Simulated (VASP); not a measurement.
# CsBi2 (Fd-3m) in VASP: further runs

Runs on CsBi2. Level: PBEsol. Tasks: single point.

Everything below comes from runs of VASP 6.6.1. Logs are shortened: lines on timing, memory, paths and dates and some standing lists are left out, and cuts for length are marked.

### Step 1. The cell of the first run

Symmetry: Fd-3m, No. 227, cubic system. Conventional cell: a = 8.282 Å, b = 8.282 Å, c = 8.282 Å, α = 90.00°, β = 90.00°, γ = 90.00°. Cs (site symmetry -43m) has 12 Bi at 3.43 Å and 4 Cs at 3.59 Å within 4.5 Å. Bi (site symmetry -3m) has 6 Bi at 2.93 Å and 6 Cs at 3.43 Å within 3.9 Å.

### Step 2. Single point, PBEsol

INCAR

```
PREC = Accurate
ENCUT = 500
EDIFF = 1E-6
ISMEAR = -1
SIGMA = 0.1
LREAL = False
LASPH = True
NELM = 120
ALGO = Normal
ISIF = 2
LWAVE = False
LCHARG = False
GGA = PS
NBANDS = 48
GGA_COMPAT = False
```

KPOINTS

```
Automatic mesh
0
Gamma
  5 5 5
```

POSCAR

```
CsBi2
1.0
    0.0000000000      4.1407730979      4.1407730979
    4.1407730979      0.0000000000      4.1407730979
    4.1407730979      4.1407730979      0.0000000000
Cs Bi
2 4
Direct
    1.0000000000      1.0000000000      1.0000000000
    0.2500000000      0.2500000000      0.2500000000
    0.1250000000      0.6250000000      0.6250000000
    0.6250000000      0.6250000000      0.6250000000
    0.6250000000      0.1250000000      0.6250000000
    0.6250000000      0.6250000000      0.1250000000
```

Potentials or basis: VASP PAW PBE potentials, release 64 (Cs_sv, Bi_d).

The run is started by

```sh
$ cat potpaw_PBE.64/Cs_sv/POTCAR potpaw_PBE.64/Bi_d/POTCAR > POTCAR
$ mpirun -np 1 vasp_std > vasp.out
```

OUTCAR:

```text
PREC = Accurate
   ENCUT = 500
   EDIFF = 1E-6
   ISMEAR = -1
   LREAL = False
   LASPH = True
   NELM = 120
   ISIF = 2
   GGA = PS

 ion  position               nearest neighbor table
   1  0.000  0.000  0.000-   4 3.43   4 3.43   4 3.43   3 3.43   5 3.43   6 3.43   3 3.43   6 3.43
                             5 3.43   3 3.43   5 3.43   6 3.43
   2  0.250  0.250  0.250-   3 3.43   5 3.43   6 3.43   4 3.43   4 3.43   4 3.43   3 3.43   3 3.43
                             6 3.43   5 3.43   5 3.43   6 3.43
   3  0.125  0.625  0.625-   4 2.93   6 2.93   5 2.93   4 2.93   5 2.93   6 2.93   1 3.43   2 3.43
                             2 3.43   1 3.43   2 3.43   1 3.43
   4  0.625  0.625  0.625-   3 2.93   5 2.93   6 2.93   6 2.93   5 2.93   3 2.93   1 3.43   2 3.43
                             1 3.43   2 3.43   1 3.43   2 3.43
   5  0.625  0.125  0.625-   4 2.93   6 2.93   3 2.93   4 2.93   6 2.93   3 2.93   1 3.43   2 3.43
                             1 3.43   2 3.43   1 3.43   2 3.43
   6  0.625  0.625  0.125-   4 2.93   3 2.93   4 2.93   5 2.93   5 2.93   3 2.93   1 3.43   2 3.43
                             1 3.43   2 3.43   1 3.43   2 3.43

  LATTYP: Found a face centered cubic cell.
 ALAT       =     8.2815461958

  Lattice vectors:

 A1 = (   0.0000000000,   4.1407730979,   4.1407730979)
 A2 = (   4.1407730979,   0.0000000000,   4.1407730979)
 A3 = (   4.1407730979,   4.1407730979,   0.0000000000)

Analysis of symmetry for initial positions (statically):
=====================================================================
 Subroutine PRICEL returns:
 Original cell was already a primitive cell.

 Routine SETGRP: Setting up the symmetry group for a
 face centered cubic supercell.

 Subroutine GETGRP returns: Found 48 space group operations
 (whereof 24 operations were pure point group operations)
 out of a pool of 48 trial point group operations.

The static configuration has the point symmetry T_d .
 The point group associated with its full space group is O_h .

Analysis of symmetry for dynamics (positions and initial velocities):
=====================================================================
 Subroutine PRICEL returns:
 Original cell was already a primitive cell.

 Routine SETGRP: Setting up the symmetry group for a
 face centered cubic supercell.

 Subroutine GETGRP returns: Found 48 space group operations
 (whereof 24 operations were pure point group operations)
 out of a pool of 48 trial point group operations.

The dynamic configuration has the point symmetry T_d .
 The point group associated with its full space group is O_h .

 Subroutine INISYM returns: Found 48 space group operations
 (whereof 24 operations are pure point group operations),
 and found     1 'primitive' translations

----------------------------------------------------------------------------------------

                                     Primitive cell

  volume of cell :     141.9954

  direct lattice vectors                    reciprocal lattice vectors
     0.000000000  4.140773098  4.140773098    -0.120750398  0.120750398  0.120750398
     4.140773098  0.000000000  4.140773098     0.120750398 -0.120750398  0.120750398
     4.140773098  4.140773098  0.000000000     0.120750398  0.120750398 -0.120750398

  length of vectors
     5.855937474  5.855937474  5.855937474     0.209145825  0.209145825  0.209145825

  position of ions in fractional coordinates (direct lattice)
     0.000000000  0.000000000  0.000000000
     0.250000000  0.250000000  0.250000000
     0.125000000  0.625000000  0.625000000
     0.625000000  0.625000000  0.625000000
     0.625000000  0.125000000  0.625000000
     0.625000000  0.625000000  0.125000000

  ion indices of the primitive-cell ions
   primitive index   ion index
                 1           1
                 2           2
                 3           3
                 4           4
                 5           5
                 6           6

----------------------------------------------------------------------------------------

 KPOINTS: Automatic mesh

Automatic generation of k-mesh.
 Grid dimensions read from file:
 generate k-points for:    5    5    5

 Generating k-lattice:

  Cartesian coordinates                     Fractional coordinates (reciprocal lattice)
    -0.024150080  0.024150080  0.024150080     0.200000000  0.000000000  0.000000000
     0.024150080 -0.024150080  0.024150080     0.000000000  0.200000000  0.000000000
     0.024150080  0.024150080 -0.024150080     0.000000000  0.000000000  0.200000000

  Length of vectors
     0.041829165  0.041829165  0.041829165

  Shift w.r.t. Gamma in fractional coordinates (k-lattice)
     0.000000000  0.000000000  0.000000000

 Subroutine IBZKPT returns following result:
 ===========================================

 Found     10 irreducible k-points:

 Following reciprocal coordinates:
            Coordinates               Weight
  0.000000  0.000000  0.000000      1.000000
  0.200000  0.000000  0.000000      8.000000
  0.400000  0.000000  0.000000      8.000000
  0.200000  0.200000  0.000000      6.000000
  0.400000  0.200000  0.000000     24.000000
 -0.400000  0.200000  0.000000     24.000000
 -0.200000  0.200000  0.000000     12.000000
  0.400000  0.400000  0.000000      6.000000
 -0.400000  0.400000  0.000000     12.000000
 -0.400000  0.400000  0.200000     24.000000
   k-points           NKPTS =     10   k-points in BZ     NKDIM =     10   number of bands    NBANDS=     48
   number of dos      NEDOS =    301   number of ions     NIONS =      6
   total plane-waves  NPLWV = 110592
   dimension x,y,z NGX =    48 NGY =   48 NGZ =   48
   dimension x,y,z NGXF=    96 NGYF=   96 NGZF=   96
   ions per type =               2   4
   NGX,Y,Z   is equivalent  to a cutoff of  13.63, 13.63, 13.63 a.u.
   NGXF,Y,Z  is equivalent  to a cutoff of  27.25, 27.25, 27.25 a.u.
 SYSTEM =  unknown system
   PREC   = accura    normal or accurate (medium, high low for compatibility)
   ISTART =      0    job   : 0-new  1-cont  2-samecut
   ICHARG =      2    charge: 1-file 2-atom 10-const
   ISPIN  =      1    spin polarized calculation?
   LNONCOLLINEAR =      F non collinear calculations
   LSORBIT =      F    spin-orbit coupling
   LASPH  =      T    aspherical Exc in radial PAW
   ENCUT  =  500.0 eV  36.75 Ry    6.06 a.u.  10.68 10.68 10.68*2*pi/ulx,y,z
   NELM   =    120;   NELMIN=  2; NELMDL= -5     # of ELM steps
   EDIFF  = 0.1E-05   stopping-criterion for ELM
   LREAL  =      F    real-space projection
   EDIFFG = 0.1E-04   stopping-criterion for IOM
   NSW    =      0    number of steps for IOM
   IBRION =     -1    ionic relax: 0-MD 1-quasi-New 2-CG
   NFREE  =      0    steps in history (QN), initial steepest desc. (CG)
   ISIF   =      2    stress and relaxation
   ISYM   =      2    0-nonsym 1-usesym 2-fastsym
   POTIM  = 0.5000    time-step for ionic-motion
   TEBEG  =    0.0;   TEEND  =   0.0 temperature during run
   PSTRESS=    0.0 pullay stress
   NELECT =      78.0000    total number of electrons
   NUPDOWN=      -1.0000    fix difference up-down
   EMIN   =  10.00;   EMAX   =-10.00  energy-range for DOS
   EFERMI =   0.00;   METHOD = LEGACY
   ISMEAR =    -1;   SIGMA  =   0.10  broadening in eV -4-tet -1-fermi 0-gaus
   EFERMI_NEDOS =   21; number of points for ismear=-14 and -15
   IALGO  =     38    algorithm
   IMIX   =      4    mixing-type and parameters
     AMIX     =   0.40;   BMIX     =  1.00
     AMIX_MAG =   1.60;   BMIX_MAG =  1.00
  volume/ion in A,a.u.               =      23.67       159.71
  Fermi-wavevector in a.u.,A,eV,Ry     =   1.340751  2.533653 24.458028  1.797614
  Thomas-Fermi vector in A             =   2.469039
   LORBIT       =      0    0 simple, 1 ext, 2 COOP (PROOUT), +10 PAW based schemes
   GGA     = PS    functional components
   LHFCALC =     F    Hartree Fock is set to
   AEXX    =    0.0000 exact exchange contribution
   IVDW    =     0    specifies the selected vdW correction
   LEPSILON=     F    determine dielectric tensor
   LRPA    =     F    only Hartree local field effects (RPA)
 non-spin polarized calculation
  energy-cutoff  :      500.00
  volume of cell :      142.00
 maximum number of plane-waves:      3647
 NGX is ok and might be reduce to    48
   NGX = 21   NGY = 21   NGZ = 21

 number of electron      77.9999990 magnetization

 Free energy of the ion-electron system (eV)
  ---------------------------------------------------
  ext. energy  EPLUGINS =         0.00000000
  ---------------------------------------------------
  free energy    TOTEN  =       -14.20119798 eV

  energy without entropy =      -14.02600717  energy(sigma->0) =      -14.11360258

 E-fermi :  10.3950     XC(G=0): -11.6976

 val. band max:       10.3907790249   @ k =   0.4000   0.0000   0.0000
 cond. band min:      10.4251516964   @ k =  -0.4000   0.2000   0.0000
 fundamental gap:      0.0343726714
 Fermi energy:        10.3949570410

 k-point     1 :       0.0000    0.0000    0.0000
  band No.  band energies     occupation
      1     -13.6958      2.00000
      2     -13.3646      2.00000
      3     -13.3646      2.00000
      4     -13.3646      2.00000
      5     -13.3084      2.00000
      6     -13.3084      2.00000
[... 40 lines left out ...]
     47      16.1544      0.00000
     48      16.1585      0.00000

 k-point     2 :       0.2000    0.0000    0.0000
  band No.  band energies     occupation
      1     -13.6355      2.00000
      2     -13.3461      2.00000
      3     -13.3357      2.00000
      4     -13.3357      2.00000
      5     -13.2556      2.00000
      6     -13.2556      2.00000
[... 40 lines left out ...]
     47      15.5900      0.00000
     48      15.5900      0.00000

 k-point     3 :       0.4000    0.0000    0.0000
  band No.  band energies     occupation
      1     -13.5359      2.00000
      2     -13.3181      2.00000
      3     -13.3181      2.00000
      4     -13.2562      2.00000
      5     -13.0680      2.00000
      6     -13.0680      2.00000
[... 346 lines left out ...]
     47      15.3765      0.00000
     48      15.6585      0.00000

 k-point    10 :      -0.4000    0.4000    0.2000
  band No.  band energies     occupation
      1     -13.3898      2.00000
      2     -13.2994      2.00000
      3     -13.2732      2.00000
      4     -13.1510      2.00000
      5     -13.1222      2.00000
      6     -13.0768      2.00000
[... 40 lines left out ...]
     47      14.3050      0.00000
     48      14.5351      0.00000

------------------------ aborting loop because EDIFF is reached ----------------------------------------

  FORCE on cell =-STRESS in cart. coord.  units (eV):
  Direction    XX          YY          ZZ          XY          YZ          ZX
  --------------------------------------------------------------------------------------
  -------------------------------------------------------------------------------------
  Total       35.8665693     35.8665693     35.8665693      0.0000000      0.0000000     -0.0000000
  in kB      404.6934026    404.6934026    404.6934026      0.0000000      0.0000000     -0.0000000
  external PRESSURE =     404.6934026 kB  Pullay stress =       0.0000000 kB

 VOLUME and BASIS-vectors are now :
 -----------------------------------------------------------------------------
  energy-cutoff  :      500.00
  volume of cell :      142.00
      direct lattice vectors                 reciprocal lattice vectors
     0.000000000  4.140773098  4.140773098    -0.120750398  0.120750398  0.120750398
     4.140773098  0.000000000  4.140773098     0.120750398 -0.120750398  0.120750398
     4.140773098  4.140773098  0.000000000     0.120750398  0.120750398 -0.120750398

 POSITION                                       TOTAL-FORCE (eV/Angst)
 -----------------------------------------------------------------------------------
      0.00000      0.00000      0.00000         0.000000      0.000000      0.000000
      2.07039      2.07039      2.07039        -0.000000     -0.000000     -0.000000
      5.17597      3.10558      3.10558        -0.000000      0.000000      0.000000
      5.17597      5.17597      5.17597        -0.000000      0.000000      0.000000
      3.10558      5.17597      3.10558        -0.000000      0.000000      0.000000
      3.10558      3.10558      5.17597        -0.000000      0.000000      0.000000
 -----------------------------------------------------------------------------------
    total drift:                                0.000000      0.000000      0.000000

  FREE ENERGIE OF THE ION-ELECTRON SYSTEM (eV)
  ---------------------------------------------------
  free  energy   TOTEN  =       -14.2011979835 eV

  energy  without entropy=      -14.0260071666  energy(sigma->0) =      -14.11360258
```

It took 80 s on 1 thread of Intel Xeon Platinum 8259CL at 2.50GHz (Skylake/Cascade Lake), shared host; peak memory 0.33 GiB.

Results:

| Quantity | Value |
| --- | --- |
| Free energy | -14.2012 eV |
| Pressure | 40.5 GPa |
| Band gap on the k mesh | zero (bands 39 and 40 overlap by 2.99 eV) |

Levels at points of the mesh, in eV from the Fermi level:
| k point | band 35 | band 36 | band 37 | band 38 | band 39 | band 40 | band 41 | band 42 | band 43 | band 44 |
| --- | --- | --- | --- | --- | --- | --- | --- | --- | --- | --- |
| (0.00, 0.00, 0.00) | -4.41 | -3.97 | -3.97 | -3.97 | 2.93 | 3.96 | 3.96 | 3.96 | 4.09 | 4.09 |

Caveat: the cell stands under pressure; the PAW data sets were made with another functional, which shifts forces and pressure a little; spin-orbit coupling is left out, which moves the levels of the heavy elements.

### Step 3. Single point, PBEsol

This run uses another cell than the first one, of 25.18 Å³/atom.

INCAR is that of step 2.

KPOINTS

```
regular mesh
0
Gamma
  5 5 5
```

POSCAR, as its differences from that of step 2:

```diff
@@ -2,5 +2,5 @@
 1.0
-    0.0000000000      4.1407730979      4.1407730979
-    4.1407730979      0.0000000000      4.1407730979
-    4.1407730979      4.1407730979      0.0000000000
+    0.0000000000      4.2271037481      4.2271037481
+    4.2271037481      0.0000000000      4.2271037481
+    4.2271037481      4.2271037481      0.0000000000
 Cs Bi
```

Potentials or basis: VASP PAW PBE potentials, release 64 (Cs_sv, Bi_d).

The run is started by

```sh
$ cat potpaw_PBE.64/Cs_sv/POTCAR potpaw_PBE.64/Bi_d/POTCAR > POTCAR
$ mpirun -np 1 vasp_std > vasp.out
```

It took 1.7 min on 1 thread of Intel Xeon Platinum 8259CL at 2.50GHz (Skylake/Cascade Lake), shared host; peak memory 0.33 GiB.

It converged, with:

- Free energy: -16.1950 eV
- Pressure: 30.3 GPa
- Band gap on the k mesh: zero (bands 39 and 40 overlap by 2.73 eV)

Levels at points of the mesh, in eV from the Fermi level:
```csv
k point,band 36,band 37,band 38,band 39,band 40,band 41,band 42,band 43
"(0.00, 0.00, 0.00)",-3.86,-3.86,-3.86,2.71,3.81,3.81,3.81,4.03
```

Caveat: the cell stands under pressure; the PAW data sets were made with another functional, which shifts forces and pressure a little; spin-orbit coupling is left out, which moves the levels of the heavy elements.

### Step 4. Single point, PBEsol

This run uses another cell than the first one, of 27.25 Å³/atom.

INCAR, as its differences from that of step 3:

```diff
@@ -11,4 +11,6 @@
 LWAVE = False
-LCHARG = False
+LCHARG = True
 GGA = PS
+LELF = True
+LVHAR = True
 NBANDS = 48
```

KPOINTS

```
Automatic mesh
0
Gamma
  5 5 5
```

POSCAR, as its differences from that of step 3:

```diff
@@ -2,5 +2,5 @@
 1.0
-    0.0000000000      4.2271037481      4.2271037481
-    4.2271037481      0.0000000000      4.2271037481
-    4.2271037481      4.2271037481      0.0000000000
+    0.0000000000      4.3400068533      4.3400068533
+    4.3400068533      0.0000000000      4.3400068533
+    4.3400068533      4.3400068533      0.0000000000
 Cs Bi
```

The run is started by

```sh
$ cat potpaw_PBE.64/Cs_sv/POTCAR potpaw_PBE.64/Bi_d/POTCAR > POTCAR
$ mpirun -np 1 vasp_std > vasp.out
```

Run time: 97 s. Hardware: 1 thread of Intel Xeon Platinum 8259CL at 2.50GHz (Skylake/Cascade Lake), shared host; peak memory 0.33 GiB.

Results (log left out):

```
Free energy            : -18.1352 eV
Pressure               : 20.2 GPa
Band gap on the k mesh : zero (bands 39 and 40 overlap by 2.50 eV)
```

Levels at points of the mesh, in eV from the Fermi level:
```
           k point  band 35  band 36  band 37  band 38  band 39  band 40  band 41  band 42  band 43  band 44
(0.00, 0.00, 0.00)    -3.69    -3.69    -3.65    -3.65     2.46     3.60     3.60     3.60     3.96     3.96
```

Caveat: the cell stands under pressure; the PAW data sets were made with another functional, which shifts forces and pressure a little; spin-orbit coupling is left out, which moves the levels of the heavy elements.

(Part 1 of 2 ends here.)

The gap in the log of VASP goes by the Fermi energy; the results here count the filled bands.